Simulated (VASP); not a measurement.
# BaHg (Pm-3m) in VASP: notebook, part 2 of 2

VASP 6.6.1. Earlier steps stand in the parts before.

### Step 3. Relaxation of cell and atoms, PBEsol

This run uses another cell than the first one, of 36.48 Å³/atom.

INCAR

```
PREC = Accurate
ENCUT = 600
EDIFF = 1E-6
ISMEAR = 0
SIGMA = 0.1
LREAL = F
LASPH = T
NELM = 100
ALGO = Normal
ISIF = 3
LWAVE = F
LCHARG = F
GGA = PS
IBRION = 2
NSW = 100
EDIFFG = -0.005
```

KPOINTS

```
regular mesh
0
Gamma
  10 10 10
```

POSCAR

```
BaHg
1.0
    4.1787600400      0.0000000000      0.0000000000
    0.0000000000      4.1787600400      0.0000000000
    0.0000000000      0.0000000000      4.1787600400
Ba Hg
1 1
Direct
    0.0000000000      0.0000000000      0.0000000000
    0.5000000000      0.5000000000      0.5000000000
```

Potentials or basis: VASP PAW PBE potentials, release 64 (Ba_sv, Hg).

Started as:

```console
> cat potpaw_PBE.64/Ba_sv/POTCAR potpaw_PBE.64/Hg/POTCAR > POTCAR
> mpirun -np 1 vasp_std > vasp.out
```

OUTCAR:

```text
PREC = Accurate
   ENCUT = 600
   EDIFF = 1E-6
   ISMEAR = 0
   LREAL = F
   LASPH = T
   NELM = 100
   ISIF = 3
   GGA = PS
   IBRION = 2
   NSW = 100
   EDIFFG = -0.005

 ion  position               nearest neighbor table
   1  0.000  0.000  0.000-   2 3.62   2 3.62   2 3.62   2 3.62   2 3.62   2 3.62   2 3.62   2 3.62

   2  0.500  0.500  0.500-   1 3.62   1 3.62   1 3.62   1 3.62   1 3.62   1 3.62   1 3.62   1 3.62

  LATTYP: Found a simple cubic cell.
 ALAT       =     4.1787600400

  Lattice vectors:

 A1 = (   4.1787600400,   0.0000000000,   0.0000000000)
 A2 = (   0.0000000000,   4.1787600400,   0.0000000000)
 A3 = (   0.0000000000,   0.0000000000,   4.1787600400)

Analysis of symmetry for initial positions (statically):
=====================================================================
 Subroutine PRICEL returns:
 Original cell was already a primitive cell.

 Routine SETGRP: Setting up the symmetry group for a
 simple cubic supercell.

 Subroutine GETGRP returns: Found 48 space group operations
 (whereof 48 operations were pure point group operations)
 out of a pool of 48 trial point group operations.

The static configuration has the point symmetry O_h .

Analysis of symmetry for dynamics (positions and initial velocities):
=====================================================================
 Subroutine PRICEL returns:
 Original cell was already a primitive cell.

 Routine SETGRP: Setting up the symmetry group for a
 simple cubic supercell.

 Subroutine GETGRP returns: Found 48 space group operations
 (whereof 48 operations were pure point group operations)
 out of a pool of 48 trial point group operations.

The dynamic configuration has the point symmetry O_h .

 Subroutine INISYM returns: Found 48 space group operations
 (whereof 48 operations are pure point group operations),
 and found     1 'primitive' translations

----------------------------------------------------------------------------------------

                                     Primitive cell

  volume of cell :      72.9697

  direct lattice vectors                    reciprocal lattice vectors
     4.178760040  0.000000000  0.000000000     0.239305438  0.000000000  0.000000000
     0.000000000  4.178760040  0.000000000     0.000000000  0.239305438  0.000000000
     0.000000000  0.000000000  4.178760040     0.000000000  0.000000000  0.239305438

  length of vectors
     4.178760040  4.178760040  4.178760040     0.239305438  0.239305438  0.239305438

  position of ions in fractional coordinates (direct lattice)
     0.000000000  0.000000000  0.000000000
     0.500000000  0.500000000  0.500000000

  ion indices of the primitive-cell ions
   primitive index   ion index
                 1           1
                 2           2

----------------------------------------------------------------------------------------

 KPOINTS: regular mesh

Automatic generation of k-mesh.
 Grid dimensions read from file:
 generate k-points for:   10   10   10

 Generating k-lattice:

  Cartesian coordinates                     Fractional coordinates (reciprocal lattice)
     0.023930544  0.000000000  0.000000000     0.100000000  0.000000000  0.000000000
[... 53 lines left out ...]
   ISPIN  =      1    spin polarized calculation?
   LNONCOLLINEAR =      F non collinear calculations
   LSORBIT =      F    spin-orbit coupling
   LASPH  =      T    aspherical Exc in radial PAW
   ENCUT  =  600.0 eV  44.10 Ry    6.64 a.u.   8.35  8.35  8.35*2*pi/ulx,y,z
   NELM   =    100;   NELMIN=  2; NELMDL= -5     # of ELM steps
   EDIFF  = 0.1E-05   stopping-criterion for ELM
   LREAL  =      F    real-space projection
   EDIFFG = -.5E-02   stopping-criterion for IOM
   NSW    =    100    number of steps for IOM
   IBRION =      2    ionic relax: 0-MD 1-quasi-New 2-CG
   NFREE  =      1    steps in history (QN), initial steepest desc. (CG)
   ISIF   =      3    stress and relaxation
   ISYM   =      2    0-nonsym 1-usesym 2-fastsym
   POTIM  = 0.5000    time-step for ionic-motion
   TEBEG  =    0.0;   TEEND  =   0.0 temperature during run
   PSTRESS=    0.0 pullay stress
   NELECT =      22.0000    total number of electrons
   NUPDOWN=      -1.0000    fix difference up-down
   EMIN   =  10.00;   EMAX   =-10.00  energy-range for DOS
   EFERMI =   0.00;   METHOD = LEGACY
   ISMEAR =     0;   SIGMA  =   0.10  broadening in eV -4-tet -1-fermi 0-gaus
   EFERMI_NEDOS =   21; number of points for ismear=-14 and -15
   IALGO  =     38    algorithm
   IMIX   =      4    mixing-type and parameters
     AMIX     =   0.40;   BMIX     =  1.00
     AMIX_MAG =   1.60;   BMIX_MAG =  1.00
  volume/ion in A,a.u.               =      36.48       246.21
  Fermi-wavevector in a.u.,A,eV,Ry     =   1.097745  2.074438 16.395632  1.205045
  Thomas-Fermi vector in A             =   2.234111
   LORBIT       =      0    0 simple, 1 ext, 2 COOP (PROOUT), +10 PAW based schemes
   GGA     = PS    functional components
   LHFCALC =     F    Hartree Fock is set to
   AEXX    =    0.0000 exact exchange contribution
   IVDW    =     0    specifies the selected vdW correction
   LEPSILON=     F    determine dielectric tensor
   LRPA    =     F    only Hartree local field effects (RPA)
 conjugate gradient relaxation of ions
 non-spin polarized calculation
 Gauss-broadening in eV      SIGMA  =   0.10
  energy-cutoff  :      600.00
  volume of cell :       72.97
 maximum number of plane-waves:      2469
 NGX is ok and might be reduce to    36
   NGX = 17   NGY = 17   NGZ = 17

--------------------------------------- Ionic step        1  -------------------------------------------

 number of electron      21.9999999 magnetization

 Free energy of the ion-electron system (eV)
  ---------------------------------------------------
  ext. energy  EPLUGINS =         0.00000000
  ---------------------------------------------------
  free energy    TOTEN  =        -3.81793072 eV

  energy without entropy =       -3.80927238  energy(sigma->0) =       -3.81360155

------------------------ aborting loop because EDIFF is reached ----------------------------------------

  FORCE on cell =-STRESS in cart. coord.  units (eV):
  Direction    XX          YY          ZZ          XY          YZ          ZX
  --------------------------------------------------------------------------------------
  -------------------------------------------------------------------------------------
  Total       -0.5747064     -0.5747064     -0.5747064     -0.0000000     -0.0000000      0.0000000
  in kB      -12.6186918    -12.6186918    -12.6186918     -0.0000000     -0.0000000      0.0000000
  external PRESSURE =     -12.6186918 kB  Pullay stress =       0.0000000 kB
[... 59 lines left out ...]
--------------------------------------- Ionic step        3  -------------------------------------------

 number of electron      22.0000002 magnetization

 Free energy of the ion-electron system (eV)
  ---------------------------------------------------
  ext. energy  EPLUGINS =         0.00000000
  ---------------------------------------------------
  free energy    TOTEN  =        -3.83282141 eV

  energy without entropy =       -3.82437422  energy(sigma->0) =       -3.82859781

 E-fermi :   2.6909     XC(G=0):  -9.4425

 val. band max:        2.6483175852   @ k =   0.4000   0.4000   0.2000
 cond. band min:       2.6913860679   @ k =   0.3000   0.3000   0.2000
 fundamental gap:      0.0430684827
 Fermi energy:         2.6909462006

 k-point     1 :       0.0000    0.0000    0.0000
  band No.  band energies     occupation
      1     -25.6089      2.00000
      2     -10.5931      2.00000
      3     -10.5931      2.00000
      4     -10.5931      2.00000
      5      -4.5576      2.00000
      6      -4.5576      2.00000
      7      -4.3033      2.00000
      8      -4.3033      2.00000
      9      -4.3033      2.00000
     10      -3.5763      2.00000
     11       3.5217      0.00000
     12       3.5217      0.00000
     13       6.7934      0.00000
     14       6.7934      0.00000
[... 401 lines left out ...]
      2     -11.0175      2.00000
      3     -10.6238      2.00000
      4     -10.6184      2.00000
      5      -4.4814      2.00000
      6      -4.3545      2.00000
      7      -4.3325      2.00000
      8      -4.3039      2.00000
      9      -4.2941      2.00000
     10      -2.3643      2.00000
     11       2.2830      2.00000
     12       3.6887      0.00000
     13       4.6300      0.00000
     14       4.7548      0.00000
     15       6.7864      0.00000

 [... further k-points ...]

------------------------ aborting loop because EDIFF is reached ----------------------------------------

  FORCE on cell =-STRESS in cart. coord.  units (eV):
  Direction    XX          YY          ZZ          XY          YZ          ZX
  --------------------------------------------------------------------------------------
  -------------------------------------------------------------------------------------
  Total       -0.0005278     -0.0005278     -0.0005278      0.0000000      0.0000000     -0.0000000
  in kB       -0.0121901     -0.0121901     -0.0121901      0.0000000      0.0000000     -0.0000000
  external PRESSURE =      -0.0121901 kB  Pullay stress =       0.0000000 kB
[... 17 lines left out ...]
  FREE ENERGIE OF THE ION-ELECTRON SYSTEM (eV)
  ---------------------------------------------------
  free  energy   TOTEN  =        -3.8328214096 eV

  energy  without entropy=       -3.8243742186  energy(sigma->0) =       -3.82859781

 reached required accuracy - stopping structural energy minimisation
```

Run time: 54 s. Hardware: 1 thread of Intel Xeon 6975P-C (Granite Rapids), shared host; peak memory 0.27 GiB.

What came out:

```
Free energy                           : -3.8328 eV
Relaxed volume                        : 34.68 Å³/atom
Relaxed cell                          : a = 4.109 Å, b = 4.109 Å, c = 4.109 Å, α = 90.00°, β = 90.00°, γ = 90.00°
Space group after relaxing (to 0.1 Å) : Pm-3m (No. 221)
Energy gained by relaxing             : 7.4 meV/atom
Ionic steps                           : 3
Pressure after relaxing               : 0.0 GPa
Band gap on the k mesh                : zero (bands 11 and 12 overlap by 2.18 eV)
```

Step by step:
| step | energy change (eV) | largest force (eV/Å) | pressure (GPa) | volume (Å³) |
| --- | --- | --- | --- | --- |
| 1 | 0.0000 | 0.0000 | -1.26 | 72.97 |
| 2 | -0.0144 | 0.0000 | -0.24 | 69.98 |
| 3 | -0.0149 | 0.0000 | 0.00 | 69.37 |

Final structure:
```yaml
crystal:
  lattice:
    - [4.10881, 0.00000, 0.00000]
    - [0.00000, 4.10881, 0.00000]
    - [0.00000, 0.00000, 4.10881]
  atoms:
    - { symbol: Ba, position: [0.00000, 0.00000, 0.00000] }
    - { symbol: Hg, position: [0.50000, 0.50000, 0.50000] }
```

Caveat: the PAW data sets were made with another functional, which shifts forces and pressure a little; spin-orbit coupling is left out, which moves the levels of the heavy elements.
